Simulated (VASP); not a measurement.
**TiB: cell size against the level of theory**

How close do the usual functionals, with and without dispersion, come to the cell of TiB? The levels: LDA, PBEsol, r2SCAN, r2SCAN + rVV10, optB86b-vdW and r2SCAN + D4. The start is a cell from a database of measured crystal structures.

Method: LDA; plane waves and PAW (Ti_sv, B), in the first sound run; inputs show where later runs differ, in VASP 6.6.1.

Report form: the programs' logs are mostly left out.

### 1. Starting point

Before any relaxation, the start is as follows. Symmetry: Pnma, No. 62, orthorhombic system. Conventional cell: a = 6.120 Å, b = 3.060 Å, c = 4.560 Å, α = 90.00°, β = 90.00°, γ = 90.00°. Nearest to Ti lie 7 B at 2.34 to 2.54 Å. Nearest to B lie 2 B at 1.83 Å and 7 Ti at 2.34 to 2.54 Å. Farther neighbours are not listed.

As a file:

```
Ti B
1.0
     6.12000    0.00000    0.00000
     0.00000    3.06000    0.00000
     0.00000    0.00000    4.56000
Ti B
4 4
Cartesian
  1.0832 0.7650 0.5609
  5.0368 2.2950 3.9991
  1.9768 2.2950 2.8409
  4.1432 0.7650 1.7191
  0.1775 0.7650 2.7497
  5.9425 2.2950 1.8103
  2.8825 2.2950 0.4697
  3.2375 0.7650 4.0903
```

### 2. Relaxation with LDA

Properties are meant for the cell that this level of theory prefers, so cell and atoms are relaxed first (ISIF = 3) until forces and stress are small; EDIFFG sets the threshold. LDA, the lowest rung, knows the local density alone.

INCAR

```
SYSTEM = TiB
PREC = Accurate
ENCUT = 520
EDIFF = 1E-06
NELM = 100
ISMEAR = -1
SIGMA = 0.05
LREAL = .FALSE.
ALGO = Normal
GGA = CA
NBANDS = 38
LASPH = .TRUE.
LORBIT = 11
LWAVE = .FALSE.
LCHARG = .FALSE.
KPAR = 8
IBRION = 2
NSW = 60
ISIF = 3
EDIFFG = -0.01
```

POSCAR

```
TiB
1.0
    6.1200000000      0.0000000000      0.0000000000
    0.0000000000      3.0600000000      0.0000000000
    0.0000000000      0.0000000000      4.5600000000
Ti B
4 4
Direct
    0.1770000000      0.2500000000      0.1230000000
    0.8230000000      0.7500000000      0.8770000000
    0.3230000000      0.7500000000      0.6230000000
    0.6770000000      0.2500000000      0.3770000000
    0.0290000000      0.2500000000      0.6030000000
    0.9710000000      0.7500000000      0.3970000000
    0.4710000000      0.7500000000      0.1030000000
    0.5290000000      0.2500000000      0.8970000000
```

KPOINTS

```
Automatic mesh
0
Gamma
4 7 5
0 0 0
```

PAW data sets: Ti_sv and B (PBE family, release 64).

On the command line:

```
$ mpirun -np 8 vasp_std
```

Elapsed: 81 s, on 8 MPI ranks of Intel Xeon 6975P-C (Granite Rapids), shared host; peak memory 2.1 GiB.

The k-mesh is coarse for a metal. The PAW data sets were made with PBE, though LDA sets exist; this is a small mismatch. The run keeps the 8 symmetry operations of its start, so it cannot find a distortion of lower symmetry.

Relaxation path:

```csv
step,energy less that of the first step (eV),largest force (eV/Å),pressure (GPa),volume (Å³)
1,0.0000,0.3308,-10.35,85.40
2,0.0421,0.2474,14.21,77.15
3,-0.1409,0.1295,0.01,81.41
4,-0.1409,0.1259,0.22,81.33
5,-0.1440,0.0529,0.18,81.37
6,-0.1445,0.0497,0.12,81.39
7,-0.1449,0.0045,-0.17,81.49
8,-0.1449,0.0115,-0.22,81.47
9,-0.1449,0.0146,-0.15,81.46
10,-0.1449,0.0132,-0.15,81.46
11,-0.1449,0.0035,0.12,81.37
12,-0.1449,0.0041,0.02,81.41
```

```
conventional cell, symmetrised  before  after  change
                         a (Å)   6.120  6.018  -1.7 %
                         b (Å)   3.060  3.011  -1.6 %
                         c (Å)   4.560  4.493  -1.5 %
              volume (Å³/atom)   10.67  10.18  -4.7 %
```

The atoms that moved most (Å, as changes of fractional coordinates times the final cell):

| atom | dx | dy | dz | length |
| --- | --- | --- | --- | --- |
| B5 | 0.007 | 0.000 | -0.016 | 0.017 |
| B7 | -0.007 | 0.000 | -0.016 | 0.017 |
| B6 | -0.007 | 0.000 | 0.016 | 0.017 |
| B8 | 0.007 | 0.000 | 0.016 | 0.017 |
| Ti2 | 0.000 | 0.000 | 0.007 | 0.007 |
| Ti3 | 0.000 | 0.000 | -0.007 | 0.007 |
| Ti1 | 0.000 | 0.000 | -0.007 | 0.007 |
| Ti4 | 0.000 | 0.000 | 0.007 | 0.007 |

The relaxed structure:

```cif
data_structure
_symmetry_space_group_name_H-M 'P 1'
_symmetry_Int_Tables_number 1
_cell_length_a 6.0177
_cell_length_b 3.0107
_cell_length_c 4.4933
_cell_angle_alpha 90.000
_cell_angle_beta 90.000
_cell_angle_gamma 90.000
_cell_volume 81.41
loop_
_atom_site_label
_atom_site_type_symbol
_atom_site_fract_x
_atom_site_fract_y
_atom_site_fract_z
_atom_site_occupancy
Ti1 Ti 0.17706 0.25000 0.12147 1
Ti2 Ti 0.82294 0.75000 0.87853 1
Ti3 Ti 0.32294 0.75000 0.62147 1
Ti4 Ti 0.67706 0.25000 0.37853 1
B5 B 0.03017 0.25000 0.59955 1
B6 B 0.96983 0.75000 0.40045 1
B7 B 0.46983 0.75000 0.09955 1
B8 B 0.53017 0.25000 0.90045 1
```

This step gave:

```
electrons                       : 60
bands                           : 38
irreducible k-points            : 36
symmetry operations             : 8
free energy (TOTEN)             : -70.8524 eV
energy at zero smearing         : -70.8371 eV
Fermi energy                    : 8.875 eV
pressure                        : 0.02227 GPa
metallic                        : yes
SCF cycles over all ionic steps : 88
```

It ends with a largest force of 0.004 eV/Å and a pressure of 0.02 GPa. The volume lies -4.7 % from that of the database's start, which holds the thermal and zero-point expansion of its experiment. LDA is known to overbind. The conventional cell has a = 6.018, b = 3.011 and c = 4.493 Å.

### 3. Relaxation with PBEsol

This step: PBEsol; plane waves and PAW (Ti_sv, B) (VASP 6.6.1).

PBEsol restores the gradient expansion of exchange and is tuned for the cells of solids.

Edit INCAR of step 2 so:

```diff
@@ -9,3 +9,3 @@
 ALGO = Normal
-GGA = CA
+GGA = PS
 NBANDS = 38
```

POSCAR is that of step 2.

KPOINTS is that of step 2.

On the command line:

```
$ mpirun -np 8 vasp_std
```

The job ended after 1.9 min (8 MPI ranks; peak memory 2.3 GiB; 12 min of CPU time).

The PAW data sets were made with PBE, which is usual practice but a small mismatch for other functionals.

The steps of the relaxation:

```csv
step,energy less that of the first step (eV),largest force (eV/Å),pressure (GPa),volume (Å³)
1,0.0000,0.2526,-5.61,85.40
2,0.0049,0.1348,6.92,80.86
3,-0.0442,0.1184,0.42,83.14
4,-0.0441,0.1224,0.00,83.22
5,-0.0464,0.0543,-0.09,83.27
6,-0.0468,0.0430,-0.20,83.32
7,-0.0468,0.0398,-0.23,83.31
8,-0.0470,0.0129,0.22,83.14
9,-0.0471,0.0196,0.16,83.18
10,-0.0471,0.0207,0.12,83.19
11,-0.0471,0.0034,-0.05,83.24
```

```
conventional cell, symmetrised  before  after  change
                         a (Å)   6.120  6.064  -0.9 %
                         b (Å)   3.060  3.033  -0.9 %
                         c (Å)   4.560  4.526  -0.7 %
              volume (Å³/atom)   10.67  10.41  -2.5 %
```

The atoms that moved most (Å, as changes of fractional coordinates times the final cell):

| atom | dx | dy | dz | length |
| --- | --- | --- | --- | --- |
| B5 | 0.008 | 0.000 | -0.013 | 0.015 |
| B7 | -0.008 | 0.000 | -0.013 | 0.015 |
| B8 | 0.008 | 0.000 | 0.013 | 0.015 |
| B6 | -0.008 | 0.000 | 0.013 | 0.015 |
| Ti3 | -0.001 | 0.000 | -0.006 | 0.006 |
| Ti2 | -0.001 | 0.000 | 0.006 | 0.006 |
| Ti1 | 0.001 | 0.000 | -0.006 | 0.006 |
| Ti4 | 0.001 | 0.000 | 0.006 | 0.006 |

Final coordinates:

```xyz
8
Lattice="6.0636 0.0000 0.0000 0.0000 3.0332 0.0000 0.0000 0.0000 4.5259" Properties=species:S:1:pos:R:3 pbc="T T T"
Ti    1.0747    0.7583    0.5512
Ti    4.9889    2.2749    3.9747
Ti    1.9571    2.2749    2.8141
Ti    4.1065    0.7583    1.7118
B     0.1834    0.7583    2.7162
B     5.8802    2.2749    1.8097
B     2.8484    2.2749    0.4532
B     3.2153    0.7583    4.0727
```

This step gave:

| Item | Value |
| --- | --- |
| free energy (TOTEN) | -68.6356 eV |
| energy at zero smearing | -68.6205 eV |
| Fermi energy | 8.845 eV |
| pressure | -0.04923 GPa |
| SCF cycles over all ionic steps | 83 |

It ends at 10.41 Å³/atom, -2.5 % from the start, with -0.05 GPa left. The conventional cell has a = 6.064, b = 3.033 and c = 4.526 Å.

### 4. Relaxation with r2SCAN

This step: r2SCAN; plane waves and PAW (Ti_sv, B) (VASP 6.6.1).

r2SCAN adds the kinetic-energy density, costs more than a GGA and is run with LASPH.

Edit INCAR of step 3 so:

```diff
@@ -9,5 +9,5 @@
 ALGO = Normal
-GGA = PS
+METAGGA = R2SCAN
+LASPH = .TRUE.
 NBANDS = 38
-LASPH = .TRUE.
 LORBIT = 11
```

POSCAR is that of step 3.

KPOINTS is that of step 3.

On the command line:

```
$ mpirun -np 8 vasp_std
```

Elapsed: 4.2 min, on 8 MPI ranks; peak memory 2.4 GiB; 27 min of CPU time.

Step by step:

| step | energy less that of the first step (eV) | largest force (eV/Å) | pressure (GPa) | volume (Å³) |
| --- | --- | --- | --- | --- |
| 1 | 0.0000 | 0.2632 | -1.24 | 85.40 |
| 2 | -0.0079 | 0.0506 | 1.64 | 84.38 |
| 3 | -0.0091 | 0.1018 | 0.87 | 84.65 |
| 4 | -0.0118 | 0.0403 | -0.11 | 85.07 |
| 5 | -0.0118 | 0.0384 | -0.07 | 85.04 |
| 6 | -0.0121 | 0.0146 | -0.03 | 85.02 |
| 7 | -0.0121 | 0.0049 | 0.00 | 85.01 |

| conventional cell, symmetrised | before | after | change |
| --- | --- | --- | --- |
| a (Å) | 6.120 | 6.112 | -0.1 % |
| b (Å) | 3.060 | 3.049 | -0.4 % |
| c (Å) | 4.560 | 4.562 | +0.0 % |
| volume (Å³/atom) | 10.67 | 10.63 | -0.5 % |

The atoms that moved most (Å, as changes of fractional coordinates times the final cell):

| atom | dx | dy | dz | length |
| --- | --- | --- | --- | --- |
| B7 | -0.007 | 0.000 | -0.017 | 0.018 |
| B5 | 0.007 | 0.000 | -0.017 | 0.018 |
| B8 | 0.007 | 0.000 | 0.017 | 0.018 |
| B6 | -0.007 | 0.000 | 0.017 | 0.018 |

The relaxed structure:

```cif
data_structure
_symmetry_space_group_name_H-M 'P 1'
_symmetry_Int_Tables_number 1
_cell_length_a 6.1122
_cell_length_b 3.0490
_cell_length_c 4.5616
_cell_angle_alpha 90.000
_cell_angle_beta 90.000
_cell_angle_gamma 90.000
_cell_volume 85.01
loop_
_atom_site_label
_atom_site_type_symbol
_atom_site_fract_x
_atom_site_fract_y
_atom_site_fract_z
_atom_site_occupancy
Ti1 Ti 0.17748 0.25000 0.12221 1
Ti2 Ti 0.82252 0.75000 0.87779 1
Ti3 Ti 0.32252 0.75000 0.62221 1
Ti4 Ti 0.67748 0.25000 0.37779 1
B5 B 0.03009 0.25000 0.59935 1
B6 B 0.96991 0.75000 0.40065 1
B7 B 0.46991 0.75000 0.09935 1
B8 B 0.53009 0.25000 0.90065 1
```

It ends at 10.63 Å³/atom, -0.5 % from the start, with 0.00 GPa left. The conventional cell has a = 6.112, b = 3.049 and c = 4.562 Å.

### 5. Relaxation with r2SCAN + rVV10

This step: r2SCAN with rVV10; plane waves and PAW (Ti_sv, B) (VASP 6.6.1).

LUSE_VDW switches on a nonlocal correlation term for dispersion.

Edit INCAR of step 4 so:

```diff
@@ -10,2 +10,6 @@
 METAGGA = R2SCAN
+LUSE_VDW = .TRUE.
+IVDW_NL = 2
+BPARAM = 11.95
+CPARAM = 0.0093
 LASPH = .TRUE.
```

POSCAR is that of step 4.

KPOINTS is that of step 4.

On the command line:

```
$ mpirun -np 8 vasp_std
```

Wall time 5.7 min (8 MPI ranks); peak memory 3.6 GiB; 41 min of CPU time.

Step by step:

| step | energy less that of the first step (eV) | largest force (eV/Å) | pressure (GPa) | volume (Å³) |
| --- | --- | --- | --- | --- |
| 1 | 0.0000 | 0.2460 | -2.13 | 85.40 |
| 2 | -0.0050 | 0.0699 | 2.69 | 83.65 |
| 3 | -0.0110 | 0.1216 | 0.57 | 84.39 |
| 4 | -0.0138 | 0.0315 | 0.08 | 84.61 |
| 5 | -0.0140 | 0.0387 | -0.01 | 84.66 |
| 6 | -0.0140 | 0.0400 | -0.04 | 84.67 |
| 7 | -0.0142 | 0.0130 | -0.04 | 84.66 |
| 8 | -0.0142 | 0.0019 | -0.03 | 84.65 |

```
conventional cell, symmetrised  before  after  change
                         a (Å)   6.120  6.104  -0.3 %
                         b (Å)   3.060  3.046  -0.5 %
                         c (Å)   4.560  4.553  -0.1 %
              volume (Å³/atom)   10.67  10.58  -0.9 %
```

The atoms that moved most (Å, as changes of fractional coordinates times the final cell):

```csv
atom,dx,dy,dz,length
B8,0.008,0.000,0.015,0.016
B5,0.008,0.000,-0.015,0.016
B6,-0.008,0.000,0.015,0.016
B7,-0.008,0.000,-0.015,0.016
Ti3,-0.002,0.000,-0.005,0.005
Ti1,0.002,0.000,-0.005,0.005
Ti2,-0.002,0.000,0.005,0.005
Ti4,0.002,0.000,0.005,0.005
```

The relaxed structure:

```cif
data_structure
_symmetry_space_group_name_H-M 'P 1'
_symmetry_Int_Tables_number 1
_cell_length_a 6.1037
_cell_length_b 3.0458
_cell_length_c 4.5534
_cell_angle_alpha 90.000
_cell_angle_beta 90.000
_cell_angle_gamma 90.000
_cell_volume 84.65
loop_
_atom_site_label
_atom_site_type_symbol
_atom_site_fract_x
_atom_site_fract_y
_atom_site_fract_z
_atom_site_occupancy
Ti1 Ti 0.17738 0.25000 0.12199 1
Ti2 Ti 0.82262 0.75000 0.87801 1
Ti3 Ti 0.32262 0.75000 0.62199 1
Ti4 Ti 0.67738 0.25000 0.37801 1
B5 B 0.03024 0.25000 0.59979 1
B6 B 0.96976 0.75000 0.40021 1
B7 B 0.46976 0.75000 0.09979 1
B8 B 0.53024 0.25000 0.90021 1
```

It ends at 10.58 Å³/atom, -0.9 % from the start, with -0.03 GPa left. The conventional cell has a = 6.104, b = 3.046 and c = 4.553 Å. Against plain r2SCAN, the dispersion term moves a by -0.1 %, b by -0.1 % and c by -0.2 %.

### 6. Relaxation with optB86b-vdW

This step: optB86b-vdW; plane waves and PAW (Ti_sv, B) (VASP 6.6.1).

optB86b-vdW pairs nonlocal correlation with a less repulsive exchange of B86b form.

Edit INCAR of step 5 so:

```diff
@@ -9,7 +9,7 @@
 ALGO = Normal
-METAGGA = R2SCAN
+GGA = MK
+AGGAC = 0
 LUSE_VDW = .TRUE.
-IVDW_NL = 2
-BPARAM = 11.95
-CPARAM = 0.0093
+PARAM1 = 0.1234
+PARAM2 = 1
 LASPH = .TRUE.
```

POSCAR is that of step 5.

KPOINTS is that of step 5.

On the command line:

```
$ mpirun -np 8 vasp_std
```

The job ended after 4.9 min (8 MPI ranks; peak memory 4.2 GiB; 39 min of CPU time).

It ends at 10.54 Å³/atom, -1.2 % from the start, with 0.05 GPa left. The conventional cell has a = 6.096, b = 3.044 and c = 4.545 Å.

### 7. Relaxation with r2SCAN + D4

This step: r2SCAN with D4; plane waves and PAW (Ti_sv, B) (VASP 6.6.1).

A dispersion term adds the long-range attraction that semilocal functionals lack. D4 lets the coefficients depend on atomic charges too.

Edit INCAR of step 6 so:

```diff
@@ -9,7 +9,8 @@
 ALGO = Normal
-GGA = MK
-AGGAC = 0
-LUSE_VDW = .TRUE.
-PARAM1 = 0.1234
-PARAM2 = 1
+METAGGA = R2SCAN
+IVDW = 13
+VDW_S6 = 1
+VDW_S8 = 0.6018749
+VDW_A1 = 0.51559235
+VDW_A2 = 5.77342911
 LASPH = .TRUE.
```

POSCAR is that of step 6.

KPOINTS is that of step 6.

On the command line:

```
$ mpirun -np 8 vasp_std
```

The job ended after 2.8 min (8 MPI ranks; peak memory 2.4 GiB).

Dispersion corrections of this kind ignore metallic screening and tend to overbind metals.

It ends at 10.53 Å³/atom, -1.4 % from the start, with 0.08 GPa left. The conventional cell has a = 6.091, b = 3.042 and c = 4.544 Å. Against plain r2SCAN, the dispersion term moves a by -0.3 %, b by -0.2 % and c by -0.4 %.

### 8. The cells as a table

This step: relaxed cells at several levels; plane waves and PAW (VASP 6.6.1).

This step runs nothing: it gathers the runs above.

Lengths are those of the conventional cell; cost is the wall time of each run, as given at its step, times its ranks, without the set-up around it. Results by level, by row:

```csv
level,volume (Å³/atom),change from the start (%),a (Å),b (Å),c (Å),cost (core minutes)
LDA,10.18,-4.7,6.018,3.011,4.493,10.8
PBEsol,10.41,-2.5,6.064,3.033,4.526,15.1
r2SCAN,10.63,-0.5,6.112,3.049,4.562,33.5
r2SCAN + rVV10,10.58,-0.9,6.104,3.046,4.553,45.7
optB86b-vdW,10.54,-1.2,6.096,3.044,4.545,38.9
r2SCAN + D4,10.53,-1.4,6.091,3.042,4.544,22.3
```

### 9. Results

| Item | Value |
| --- | --- |
| volume, LDA | 10.18 Å³/atom |
| volume, PBEsol | 10.41 Å³/atom |
| volume, r2SCAN | 10.63 Å³/atom |
| volume, r2SCAN + rVV10 | 10.58 Å³/atom |
| volume, optB86b-vdW | 10.54 Å³/atom |
| volume, r2SCAN + D4 | 10.53 Å³/atom |

In words: For TiB the levels give volumes between 10.18 Å³/atom (LDA) and 10.63 Å³/atom (r2SCAN), a spread of 4.4 %, while the cost of the finished runs spans a factor of 4.2. Against the volume of the start, a cell from experiment, r2SCAN comes nearest (-0.5 %) and LDA lies farthest (-4.7 %); thermal expansion is in that cell alone. Within 2 % of it: r2SCAN, r2SCAN + rVV10, optB86b-vdW and r2SCAN + D4. The costs hold the number of ionic steps as well as the price of the functional. Against the listed lengths the levels give a from -1.7 % to -0.1 %, b from -1.6 % to -0.4 % and c from -1.5 % to under 0.05 %. Adding rVV10 to r2SCAN changes the volume by -0.4 % (a by -0.1 %, b by -0.1 % and c by -0.2 %). Adding D4 to r2SCAN changes the volume by -0.9 % (a by -0.3 %, b by -0.2 % and c by -0.4 %). Pairwise corrections of the D and TS kind ignore the screening in a metal, so they may overbind here. Within 0.02 Å all end in space group Pnma; the runs can't lower the symmetry of the start. The k-sampling is coarse for a metal, so the Fermi level, pressures and the shape of the cell carry errors. Each is a single relaxation on the plane waves of the start cell, so larger changes of volume carry a basis-set error that was not tested here. Zero-point and thermal expansion are not included.

[Lines on the potential files, build, host, timing and source positions are cut from VASP's logs without a mark.]

[Logs are printed without paths, hosts, clocks, repeated set-up lines and the standing remarks that a program may print on its own settings, such as how far it seeks lower states.]

[Hosts, paths, dates, database ids (printed as entryN), source tags and the programs' standing remarks are cut or masked in the printed files.]

[A measured line is paired with the nearest computed mode of its activity, which favours agreement.]

[In band tables of VASP the shares of atoms and orbitals are scaled to a sum of 1 inside the atoms' spheres.]
